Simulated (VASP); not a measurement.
# AlInSb2 (C2) in VASP: single point with r2SCAN

Aim: the single point of AlInSb2 with r2SCAN.

Program: VASP 6.6.1. These are calculated values, not measurements. Logs are shortened: lines on timing, memory, paths and dates and some standing lists are left out, and cuts for length are marked.

## Step 1: The cell of the first run

It takes space group C2 (No. 5, monoclinic). The conventional cell has a = 6.373 Å, b = 6.373 Å, c = 6.349 Å, α = 90.00°, β = 90.00°, γ = 90.00°. Within 3.6 Å of Al (site symmetry 2) lie 4 Sb at 2.70 Å. Within 3.7 Å of In (site symmetry 2) lie 4 Sb at 2.78 to 2.85 Å. Within 3.6 Å of Sb (site symmetry 1) lie 2 Al at 2.70 Å and 2 In at 2.78 to 2.85 Å.

## Step 2: Single point, r2SCAN (all In atoms moved +0.062 Å, as atom 2 along Cartesian [1 1 0])

The input, POSCAR:

```
AlInSb2
1.0
    4.5061655400      0.0000000000      0.0000000000
    0.0000000000      4.5061655400      0.0000000000
    0.0000000000      0.0000000000      6.3488229900
Al In Sb
1 1 2
Direct
    0.0000000000      0.0000000000      0.0000000000
    0.5098074901      0.5098074901      0.5000000000
    0.0000000000      0.5000000000      0.2333653700
    0.5000000000      0.0000000000      0.7666346300
```

The input, INCAR.step1:

```
  PREC = Accurate
  ENCUT = 550
  ISMEAR = 0
  SIGMA = 0.05
  LREAL = F
  LASPH = T
  NELM = 120
  NBANDS = 21
  GGA = PE
  ALGO = Normal
  EDIFF = 1E-5
  LWAVE = T
  LCHARG = F
  GGA_COMPAT = F
```

The input, INCAR.step2:

```
  PREC = Accurate
  ENCUT = 550
  EDIFF = 1E-6
  ISMEAR = 0
  SIGMA = 0.05
  LREAL = F
  LASPH = T
  NELM = 120
  ALGO = Normal
  ISIF = 2
  LWAVE = F
  LCHARG = F
  METAGGA = R2SCAN
  LMIXTAU = T
  NBANDS = 21
  ISTART = 1
  GGA_COMPAT = F
```

The input, KPOINTS:

```
Automatic mesh
0
Gamma
  6 6 4
```

Potentials or basis: VASP PAW PBE potentials, release 64 (Al, In_d, Sb).

Started as:

```sh
$ cat potpaw_PBE.64/Al/POTCAR potpaw_PBE.64/In_d/POTCAR potpaw_PBE.64/Sb/POTCAR > POTCAR
$ cp INCAR.step1 INCAR
$ mpirun -np 1 vasp_std > vasp.out
$ cp INCAR.step2 INCAR
$ mpirun -np 1 vasp_std > vasp.out
```

OUTCAR:

```text
PREC = Accurate
   ENCUT = 550
   EDIFF = 1E-6
   ISMEAR = 0
   LREAL = F
   LASPH = T
   NELM = 120
   ISIF = 2
   METAGGA = R2SCAN
   ISTART = 1

 ion  position               nearest neighbor table
   1  0.000  0.000  0.000-   3 2.70   4 2.70   3 2.70   4 2.70
   2  0.510  0.510  0.500-   3 2.78   4 2.78   4 2.85   3 2.85
   3  0.000  0.500  0.233-   1 2.70   1 2.70   2 2.78   2 2.85
   4  0.500  0.000  0.767-   1 2.70   1 2.70   2 2.78   2 2.85

  LATTYP: Found a simple tetragonal cell.
 ALAT       =     4.5061655400
 C/A-ratio  =     1.4089191650

  Lattice vectors:

 A1 = (   4.5061655400,   0.0000000000,   0.0000000000)
 A2 = (   0.0000000000,   4.5061655400,   0.0000000000)
 A3 = (   0.0000000000,   0.0000000000,   6.3488229900)

Analysis of symmetry for initial positions (statically):
=====================================================================
 Subroutine PRICEL returns:
 Original cell was already a primitive cell.

 Routine SETGRP: Setting up the symmetry group for a
 simple tetragonal supercell.

 Subroutine GETGRP returns: Found  2 space group operations
 (whereof  2 operations were pure point group operations)
 out of a pool of 16 trial point group operations.

The static configuration has the point symmetry C_2 .

Analysis of symmetry for dynamics (positions and initial velocities):
=====================================================================
 Subroutine PRICEL returns:
 Original cell was already a primitive cell.

 Routine SETGRP: Setting up the symmetry group for a
 simple tetragonal supercell.

 Subroutine GETGRP returns: Found  2 space group operations
 (whereof  2 operations were pure point group operations)
 out of a pool of 16 trial point group operations.

The dynamic configuration has the point symmetry C_2 .

 Subroutine INISYM returns: Found  2 space group operations
 (whereof  2 operations are pure point group operations),
 and found     1 'primitive' translations

----------------------------------------------------------------------------------------

                                     Primitive cell

  volume of cell :     128.9162

  direct lattice vectors                    reciprocal lattice vectors
     4.506165540  0.000000000  0.000000000     0.221918168  0.000000000  0.000000000
     0.000000000  4.506165540  0.000000000     0.000000000  0.221918168  0.000000000
     0.000000000  0.000000000  6.348822990     0.000000000  0.000000000  0.157509510

  length of vectors
     4.506165540  4.506165540  6.348822990     0.221918168  0.221918168  0.157509510

  position of ions in fractional coordinates (direct lattice)
     0.000000000  0.000000000  0.000000000
     0.509807490  0.509807490  0.500000000
     0.000000000  0.500000000  0.233365370
     0.500000000  0.000000000  0.766634630

  ion indices of the primitive-cell ions
   primitive index   ion index
                 1           1
                 2           2
                 3           3
                 4           4

----------------------------------------------------------------------------------------

 KPOINTS: Automatic mesh

Automatic generation of k-mesh.
 Grid dimensions read from file:
 generate k-points for:    6    6    4

 Generating k-lattice:

  Cartesian coordinates                     Fractional coordinates (reciprocal lattice)
     0.036986361  0.000000000  0.000000000     0.166666667  0.000000000  0.000000000
     0.000000000  0.036986361  0.000000000     0.000000000  0.166666667  0.000000000
     0.000000000  0.000000000  0.039377378     0.000000000  0.000000000  0.250000000

  Length of vectors
     0.036986361  0.036986361  0.039377378

  Shift w.r.t. Gamma in fractional coordinates (k-lattice)
     0.000000000  0.000000000  0.000000000

 Subroutine IBZKPT returns following result:
 ===========================================

 Found     47 irreducible k-points:

 Following reciprocal coordinates:
            Coordinates               Weight
  0.000000  0.000000  0.000000      1.000000
  0.166667  0.000000  0.000000      4.000000
  0.333333  0.000000  0.000000      4.000000
  0.500000  0.000000  0.000000      2.000000
  0.166667  0.166667  0.000000      2.000000
 -0.166667  0.166667  0.000000      2.000000
[... 16 lines left out ...]
  0.333333  0.166667  0.250000      4.000000
 -0.166667  0.333333  0.250000      4.000000
 [... further k-points ...]
   k-points           NKPTS =     47   k-points in BZ     NKDIM =     47   number of bands    NBANDS=     21
   number of dos      NEDOS =    301   number of ions     NIONS =      4
   total plane-waves  NPLWV =  64800
   dimension x,y,z NGX =    36 NGY =   36 NGZ =   50
   dimension x,y,z NGXF=    72 NGYF=   72 NGZF=  100
   ions per type =               1   1   2
   NGX,Y,Z   is equivalent  to a cutoff of  13.28, 13.28, 13.09 a.u.
   NGXF,Y,Z  is equivalent  to a cutoff of  26.56, 26.56, 26.19 a.u.
 SYSTEM =  unknown system
   PREC   = accura    normal or accurate (medium, high low for compatibility)
   ISTART =      1    job   : 0-new  1-cont  2-samecut
   ICHARG =      0    charge: 1-file 2-atom 10-const
   ISPIN  =      1    spin polarized calculation?
   LNONCOLLINEAR =      F non collinear calculations
   LSORBIT =      F    spin-orbit coupling
   LASPH  =      T    aspherical Exc in radial PAW
   ENCUT  =  550.0 eV  40.42 Ry    6.36 a.u.   8.62  8.62 12.14*2*pi/ulx,y,z
   NELM   =    120;   NELMIN=  2; NELMDL=  0     # of ELM steps
   EDIFF  = 0.1E-05   stopping-criterion for ELM
   LREAL  =      F    real-space projection
   EDIFFG = 0.1E-04   stopping-criterion for IOM
   NSW    =      0    number of steps for IOM
   IBRION =     -1    ionic relax: 0-MD 1-quasi-New 2-CG
   NFREE  =      0    steps in history (QN), initial steepest desc. (CG)
   ISIF   =      2    stress and relaxation
   ISYM   =      2    0-nonsym 1-usesym 2-fastsym
   POTIM  = 0.5000    time-step for ionic-motion
   TEBEG  =    0.0;   TEEND  =   0.0 temperature during run
   PSTRESS=    0.0 pullay stress
   NELECT =      26.0000    total number of electrons
   NUPDOWN=      -1.0000    fix difference up-down
   EMIN   =  10.00;   EMAX   =-10.00  energy-range for DOS
   EFERMI =   0.00;   METHOD = LEGACY
   ISMEAR =     0;   SIGMA  =   0.05  broadening in eV -4-tet -1-fermi 0-gaus
   EFERMI_NEDOS =   21; number of points for ismear=-14 and -15
   IALGO  =     38    algorithm
   IMIX   =      4    mixing-type and parameters
     AMIX     =   0.40;   BMIX     =  1.00
     AMIX_MAG =   1.60;   BMIX_MAG =  1.00
  volume/ion in A,a.u.               =      32.23       217.49
  Fermi-wavevector in a.u.,A,eV,Ry     =   0.960056  1.814244 12.540604  0.921708
  Thomas-Fermi vector in A             =   2.089307
   LORBIT       =      0    0 simple, 1 ext, 2 COOP (PROOUT), +10 PAW based schemes
   METAGGA = R2SCAN    functional components
   LHFCALC =     F    Hartree Fock is set to
   AEXX    =    0.0000 exact exchange contribution
   IVDW    =     0    specifies the selected vdW correction
   LEPSILON=     F    determine dielectric tensor
   LRPA    =     F    only Hartree local field effects (RPA)
 non-spin polarized calculation
 Gauss-broadening in eV      SIGMA  =   0.05
  energy-cutoff  :      550.00
  volume of cell :      128.92
 maximum number of plane-waves:      3808
 NGX is ok and might be reduce to    36
   NGX = 17   NGY = 17   NGZ = 25

 number of electron      25.9999998 magnetization

 Free energy of the ion-electron system (eV)
  ---------------------------------------------------
  ext. energy  EPLUGINS =         0.00000000
  ---------------------------------------------------
  free energy    TOTEN  =       -81.65775337 eV

  energy without entropy =      -81.65775337  energy(sigma->0) =      -81.65775337

 E-fermi :   4.8731     XC(G=0):  -9.0699

 val. band max:        4.6012040160   @ k =   0.0000   0.0000   0.0000
 cond. band min:       5.5099876644   @ k =   0.0000   0.0000   0.0000
 fundamental gap:      0.9087836484
 Fermi energy:         4.8730970389

 k-point     1 :       0.0000    0.0000    0.0000
  band No.  band energies     occupation
      1     -10.4041      2.00000
      2     -10.3382      2.00000
      3     -10.3347      2.00000
      4     -10.2695      2.00000
      5     -10.2614      2.00000
      6      -6.4329      2.00000
[... 13 lines left out ...]
     20      11.1417      0.00000
     21      12.5766      0.00000

 k-point     2 :       0.1667    0.0000    0.0000
  band No.  band energies     occupation
      1     -10.3987      2.00000
      2     -10.3452      2.00000
      3     -10.3348      2.00000
      4     -10.2675      2.00000
      5     -10.2636      2.00000
      6      -6.2603      2.00000
[... 13 lines left out ...]
     20      11.5610      0.00000
     21      11.9662      0.00000

 k-point     3 :       0.3333    0.0000    0.0000
  band No.  band energies     occupation
      1     -10.3910      2.00000
      2     -10.3579      2.00000
      3     -10.3337      2.00000
      4     -10.2681      2.00000
      5     -10.2630      2.00000
      6      -5.7774      2.00000
[... 13 lines left out ...]
     20      10.5753      0.00000
     21      11.0223      0.00000
[... 457 lines left out ...]
 k-point    23 :       0.3333    0.1667    0.2500
  band No.  band energies     occupation
      1     -10.3891      2.00000
      2     -10.3627      2.00000
      3     -10.3312      2.00000
      4     -10.2707      2.00000
      5     -10.2615      2.00000
      6      -5.4733      2.00000
[... 13 lines left out ...]
     20      10.2753      0.00000
     21      11.1322      0.00000

 k-point    24 :      -0.1667    0.3333    0.2500
  band No.  band energies     occupation
      1     -10.3897      2.00000
      2     -10.3617      2.00000
      3     -10.3317      2.00000
      4     -10.2707      2.00000
      5     -10.2616      2.00000
      6      -5.4623      2.00000
[... 13 lines left out ...]
     20      10.2826      0.00000
     21      11.0939      0.00000

 [... further k-points ...]

------------------------ aborting loop because EDIFF is reached ----------------------------------------

  FORCE on cell =-STRESS in cart. coord.  units (eV):
  Direction    XX          YY          ZZ          XY          YZ          ZX
  --------------------------------------------------------------------------------------
  -------------------------------------------------------------------------------------
  Total       -0.0386542     -0.0386542      0.0870308     -0.0198365      0.3386265     -0.3386264
  in kB       -0.4803966     -0.4803966      1.0816233     -0.2465293      4.2084684     -4.2084662
  external PRESSURE =       0.0402767 kB  Pullay stress =       0.0000000 kB

 VOLUME and BASIS-vectors are now :
 -----------------------------------------------------------------------------
  energy-cutoff  :      550.00
  volume of cell :      128.92
      direct lattice vectors                 reciprocal lattice vectors
     4.506165540  0.000000000  0.000000000     0.221918168  0.000000000  0.000000000
     0.000000000  4.506165540  0.000000000     0.000000000  0.221918168  0.000000000
     0.000000000  0.000000000  6.348822990     0.000000000  0.000000000  0.157509510

 POSITION                                       TOTAL-FORCE (eV/Angst)
 -----------------------------------------------------------------------------------
      0.00000      0.00000      0.00000        -0.025498     -0.025498      0.000000
      2.29728      2.29728      3.17441        -0.282938     -0.282938      0.000000
      0.00000      2.25308      1.48160         0.288174      0.020262     -0.023813
      2.25308      0.00000      4.86723         0.020262      0.288174      0.023813
 -----------------------------------------------------------------------------------
    total drift:                                0.000812      0.000812     -0.000005

  FREE ENERGIE OF THE ION-ELECTRON SYSTEM (eV)
  ---------------------------------------------------
  free  energy   TOTEN  =       -81.6577533732 eV

  energy  without entropy=      -81.6577533732  energy(sigma->0) =      -81.65775337
```

Run time: 5.3 min. Hardware: 1 thread of Intel Xeon 6975P-C, shared host; peak memory 0.36 GiB.

What came out:

- Free energy: -81.6578 eV
- Pressure: 0.0 GPa
- Largest force: 0.400 eV/Å
- Band gap on the k mesh: 0.91 eV, direct

Forces on the atoms (eV/Å):
```
Al  -0.025 -0.025  0.000
In  -0.283 -0.283  0.000
Sb   0.288  0.020 -0.024
Sb   0.020  0.288  0.024
```

Levels at points of the mesh, in eV from the valence-band top:
```tsv
k point	band 11	band 12	band 13	band 14	band 15	band 16
(0.00, 0.00, 0.00)	-0.20	-0.02	0.00	0.91	1.55	1.61
(0.50, 0.00, 0.00)	-2.71	-1.39	-0.85	2.21	2.80	4.66
(0.50, 0.50, 0.00)	-2.30	-2.29	-2.15	1.11	1.52	1.52
(0.00, 0.00, 0.50)	-1.78	-1.22	-1.22	1.63	1.90	3.00
(0.50, 0.00, 0.50)	-1.06	-0.97	-0.73	0.97	1.28	3.72
(0.50, 0.50, 0.50)	-2.95	-2.78	-2.77	4.04	4.26	4.27
```

Caveat: the cell differs from its parent crystal (all In atoms moved +0.062 Å, as atom 2 along Cartesian [1 1 0]); the PAW data sets were made with another functional, which shifts forces and pressure a little; spin-orbit coupling is left out, which moves the levels of the heavy elements.
